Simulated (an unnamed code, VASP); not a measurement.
# Cu3Pd: VASP beside the unnamed code, part 2 of 2

One calculation is typed for both programs; each brings its own data sets. How far apart do they land? The cell is taken from a series of runs on this material, whose earlier steps may have relaxed, scaled, displaced or heated it; both programs get it as it stands.

VASP 6.6.1 and the unnamed code.

So far: Starting point; VASP: relaxation of cell and atoms, LDA.

## Step 3: unnamed code: relaxation of cell and atoms, LDA

Level of this step: the unnamed code beside VASP: Kohn-Sham DFT, plane waves, LDA (unnamed code).

The unnamed code runs on its default PAW (the set named soft_2) files.

The same cell, functional (in two slightly different forms), mesh and smearing now go to the unnamed code, which takes its cutoff from its data sets.

input.yaml reads:

```yaml
crystal:
  lattice:
    - [3.6139056649, 0.0, 0.0]
    - [0.0, 3.6139056649, 0.0]
    - [0.0, 0.0, 3.6038107768]
  atoms:
    - { symbol: Cu, position: [0.0, 0.5, 0.5] }
    - { symbol: Cu, position: [0.5, 0.0, 0.5] }
    - { symbol: Cu, position: [0.5, 0.5, 0.0] }
    - { symbol: Pd, position: [0.0, 0.0, 0.0] }
kpoints:
  mp_grid: { grid: [10, 10, 10] }
hamiltonian:
  xc: lda
scf:
  occupations: { method: gaussian, width: 0.1 }
output:
  forces: true
  stress: true
  eigenvalues: true
relax:
  adjacent_minimum: "off"
  f_tol: 0.005
  max_steps: 80
  cell: { stress_tol: 0.05 }
```

Command:

```console
$ dft run input.yaml --threads 2 --pin off --max-ram 5120MiB --backend cpu --events-out ev --progress --plain --runs-dir out
```

Numbers of over 12 decimals in the logs are rounded to 6 here.

Log:

```text
Engine: dft, aarch64-unknown-linux-gnu
Pseudopotentials: kind: paw
Pseudopotential: Cu, paw, valence charge 19, recommended cutoff 420 eV (normal), Cu.paw
Pseudopotential: Pd, paw, valence charge 18, recommended cutoff 420 eV (normal), Pd.paw
Functional definition: SPW92
  exchange = slater_x
  correlation = pw_c
Crystal: 4 atoms, lattice volume = 47.067 Å³
Basis set: ecut = 420 eV, 925 PW (Γ)
Bands: 45, of which v1, the nominal top of the filled ones, is band 38 counted from 1 (37 counted from 0)
Symmetry: 16 space group operations
Space group: P4/mmm (ITA 123), of the structure as read, at distance tolerance 3.6e-5 Å
k-points: 126 of 1000
Non-local potential: Cu, projectors of the file, l = 0: 3, l = 1: 2, l = 2: 3, l = 3: 1
Non-local potential: Pd, projectors of the file, l = 0: 2, l = 1: 2, l = 2: 2, l = 3: 1
PAW form: soft (Blöchl's): semilocal exchange-correlation on the pseudo side does not see the compensation charge
PAW frozen core: Cu, regenerated for the run's functional, and the local potential with it (the file was generated under x = pbe(κ = 0.804, μ = 0.219515), c = pbe(β = 0.066725))
PAW frozen core: Pd, regenerated for the run's functional, and the local potential with it (the file was generated under x = pbe(κ = 0.804, μ = 0.219515), c = pbe(β = 0.066725))
PAW one-centre angular grid: Cu, 590 points (default); XC on 64 Gauss nodes
PAW one-centre angular grid: Pd, 590 points (default); XC on 64 Gauss nodes
Initial density: superposition of atomic densities (neutral atoms: chi_scale 0, normalization atom), corrected by the library's trained network
Initial wavefunctions: pseudopotential atomic-orbital guess
Functional: x = slater, c = lda
SCF iter   1: F=—  HF=-26512.154094 eV  |F-HF|=—  |Δ(HF+E_count)|=         —  Δρ=1.99e-2  dr2=8.84e-2  ethr=1.77e-3  ⟨swp⟩=5.8  Hψ=21261  notcnv=0  defer=47
preconditioner: auto → Kerker (q_TF=auto, 2.949 Å⁻¹)  [metal: Δε(μ)=0.003 eV  Ē_g=10.244 eV  σ=0.100 eV  W_gap=0.02  n_scr=18 (ndim 8)  ℏωp=35.5 eV  f_vac=0.000  D(μ)=1.24/eV (n_scr^D=6)]
SCF iter   2: F=—  HF=-26512.130424 eV  |F-HF|=—  |Δ(HF+E_count)|=   2.37e-2  Δρ=3.76e-3  dr2=5.89e-3  ethr=1.18e-4  ⟨swp⟩=2.0  Hψ=10076  notcnv=0  defer=249
SCF iter   3: F=—  HF=-26512.129133 eV  |F-HF|=—  |Δ(HF+E_count)|=   1.29e-3  Δρ=2.40e-3  dr2=1.49e-3  ethr=7.86e-6  ⟨swp⟩=1.9  Hψ=6739  notcnv=0  defer=249
SCF iter   4: F=—  HF=-26512.128708 eV  |F-HF|=—  |Δ(HF+E_count)|=   4.24e-4  Δρ=2.12e-4  dr2=1.69e-5  ethr=1.98e-6  ⟨swp⟩=2.1  Hψ=6804  notcnv=0  defer=249
SCF iter   5: F=—  HF=-26512.128718 eV  |F-HF|=—  |Δ(HF+E_count)|=   9.62e-6  Δρ=1.29e-4  dr2=9.62e-6  ethr=2.25e-8  ⟨swp⟩=2.0  Hψ=8174  notcnv=0  defer=249
SCF iter   6: F=—  HF=-26512.128716 eV  |F-HF|=—  |Δ(HF+E_count)|=   1.56e-6  Δρ=4.23e-5  dr2=1.42e-6  ethr=1.28e-8  ⟨swp⟩=2.3  Hψ=8466  notcnv=0  defer=249
SCF iter   7: F=-26512.128716 eV  HF=-26512.128716 eV  |F-HF|=4.58e-8  |Δ(HF+E_count)|=   2.40e-7  Δρ=1.11e-5  dr2=6.94e-8  ethr=1.33e-10  ⟨swp⟩=7.0  Hψ=25376  notcnv=0
SCF 1 converged in 7 iterations: F = -26512.128716 eV  dr2 = 6.94e-8
  greatest PAW one-centre occupation: 1.000 electrons in one spin orbital (limit 2), on the Cu atom at site 1 (counted from 0), in its partial waves of l = 0
relax step   1: F+E_penalty+E_count = -26512.12871631 eV  Δ(F+E_penalty+E_count) = +0.000e0 eV  max|allowed force component| = 3.363e-29 eV/Å  Δτ_max = 0.0000 Å  P = +0.180 GPa  Ω = 47.067 Å³  (7 SCF iters, dr2 threshold 1.00e-7 eV, accepted)
[...]
relax step   3: F+E_penalty+E_count = -26512.12876681 eV  Δ(F+E_penalty+E_count) = -2.015e-5 eV  max|allowed force component| = 1.282e-29 eV/Å  Δτ_max = 0.0000 Å  P = -0.032 GPa  Ω = 47.117 Å³  energy of the carried Pulay correction = -2.861e-5 eV  (6 SCF iters, dr2 threshold 6.59e-8 eV, accepted)
[...]
relax step   4: F+E_penalty+E_count = -26512.12878965 eV  Δ(F+E_penalty+E_count) = -2.285e-5 eV  max|allowed force component| = 1.262e-29 eV/Å  Δτ_max = 0.0000 Å  P = -0.032 GPa  Ω = 47.117 Å³  stress off target by 4.72e-2 GPa  SCF on the basis re-selected at this cell (its energy is not comparable with the rows above)  (8 SCF iters)
basis re-selected at this cell: Δ(F+E_penalty+E_count) = -2.285e-5 eV, ΔP = +0.000 GPa vs the last step (what re-selecting the basis moved, of the pressure what is left beyond the Pulay correction that the steps carried, after the strain that the cell walked since its last selection, with what the two solves' SCF thresholds leave and, on support functions, any second-order correction that the steps lacked; it is no m [...]
SCF converged after 8 iterations
Free energy (F): -26512.128790 eV
Harris-Foulkes:  -26512.128790 eV  (|F-HF|=7.28e-12)
Internal energy: -26512.122662 eV  (E = F + TS)
E sigma→0 (E₀):  -26512.125726 eV
Entropy (-TS):   -0.006127 eV (-1.532 meV/atom)
Fermi energy:    18.568841 eV
--- Per-component energies (eV) ---
  E_band       = -1115.874782
  E_kinetic    = 1420.251417
  E_local      = -13596.994667  (includes V_loc(G=0)·N_el)
  E_nonlocal   = 1406.995130
  E_hartree    = 5952.722918
  E_xc         = -437.612873
  E_vxc        = -561.455573  (∫ρ·V_xc dr)
  E_paw        = -8403.743267  (= ΣΔE_a)
  E_vpaw       = -1690.117779  (= ΣTr[D̂ρ^β])
  E_aug_tail   = 0.000841  (compensation charges beyond the density's cutoff)
  E_ewald      = -12855.771875
  E_core_change = 2.029714  (= ΣΔE_core)
  E_smearing   = -0.006127  (= −TS)
  E_closure    = 0.000000  (closes the sum)
  Σ components = -26512.128790   (vs F -26512.128790, Δ=0.00e0)
--- Forces (eV/Å), atoms counted from 1 ---
  atom   1  Cu     0.00000000     0.00000000     0.00000000
  atom   2  Cu    -0.00000000    -0.00000000     0.00000000
  atom   3  Cu     0.00000000     0.00000000     0.00000000
  atom   4  Pd     0.00000000     0.00000000     0.00000000
  max |Σ_I F_I| component: 1.10e-29 eV/Å
--- Stress (GPa, compression-positive) ---
       -0.047157       0.000000       0.000000
        0.000000      -0.047157       0.000000
        0.000000       0.000000      -0.002044
  P = ⅓ Tr σ = -0.0321 GPa (-0.321 kbar)
--- Band table (eV; the first three rows and the last of 126) ---
  k-point 0: bands = [... 34 lower, 18.2047, 18.2077, 18.2077, 20.6008, 20.6008, 20.6134, 27.3120, 27.4288, ... 3 higher]
  k-point 1: bands = [... 34 lower, 17.9601, 17.9601, 18.2018, 20.0000, 21.0324, 21.0324, 27.3611, 27.3928, ... 3 higher]
  k-point 2: bands = [... 34 lower, 17.5613, 17.5934, 18.1946, 18.7567, 21.9951, 21.9951, 27.2899, 27.4007, ... 3 higher]
  k-point 125: bands = [... 34 lower, 17.6796, 17.8278, 17.8303, 18.2889, 18.2889, 18.2900, 23.8382, 23.8410, ... 3 higher]
--- Relaxed structure (3 steps of the walk, 3 accepted, 1 SCFs on fresh bases) ---
  F+E_penalty+E_count = -26512.12878965 eV   max|allowed force component| = 1.262e-29 eV/Å   (the final SCF, on the basis selected at the relaxed cell)
  cell:  # Å, volume = 47.1172 Å³
    - [3.612527, 0, 0.0]
    - [0, 3.612527, 0.0]
    - [0.0, 0.0, 3.610413]
  atoms:
    - { symbol: Cu, position: [0, 0.5, 0.500000] }
    - { symbol: Cu, position: [0.5, 0, 0.500000] }
    - { symbol: Cu, position: [0.5, 0.5, 0.0] }
    - { symbol: Pd, position: [0, 0, 0.0] }
```

Run time: 32 s. Hardware: 2 threads of Arm Neoverse V1, shared host; peak memory 0.48 GiB.

## Step 4: Side by side

Known differences besides the potentials themselves: the data sets hold 75 valence electrons in the unnamed code (on its default PAW (the set named soft_2) files) and 43 in VASP; the cutoff is 420 eV in the unnamed code and 600 eV in VASP; VASP's log shows a relativistic correction to its local exchange, the unnamed code's none; the unnamed code adds a Pulay correction to the stress that steers its cell, VASP none. Total energies have different zeros and are not compared.

Compared:

| quantity | unnamed code | VASP | difference |
| --- | --- | --- | --- |
| volume (Å³) | 47.12 | 47.25 | -0.28 % |
| edge a after relaxation, in the typed setting (Å) | 3.612 | 3.615 | -0.07 % |
| edge c after relaxation, in the typed setting (Å) | 3.610 | 3.615 | -0.14 % |

## Step 5: Results

```yaml
difference_in_volume_relaxation_of_cell_and_atoms_lda: -0.28 %
```

What this shows: The difference in volume is -0.28 % (relaxation of cell and atoms, LDA), within the 1.2 % picked in this series as the mark of a large difference, as far as the stopping tolerances let one tell. The data sets hold unlike numbers of valence electrons (75 in the unnamed code and 43 in VASP), so part of the differences may come from the potentials. How closely two codes agree says nothing of how well the functional describes the real material.

[Lines on the potential files, build, host, timing and source positions are cut from VASP's logs without a mark.]

[Logs are printed without paths, hosts, clocks, repeated set-up lines and the standing remarks that a program may print on its own settings, such as how far it seeks lower states.]

[Hosts, paths, dates, database ids (printed as entryN), source tags and the programs' standing remarks are cut or masked in the printed files.]

[VASP runs that did not converge can be left out without a line of their own.]
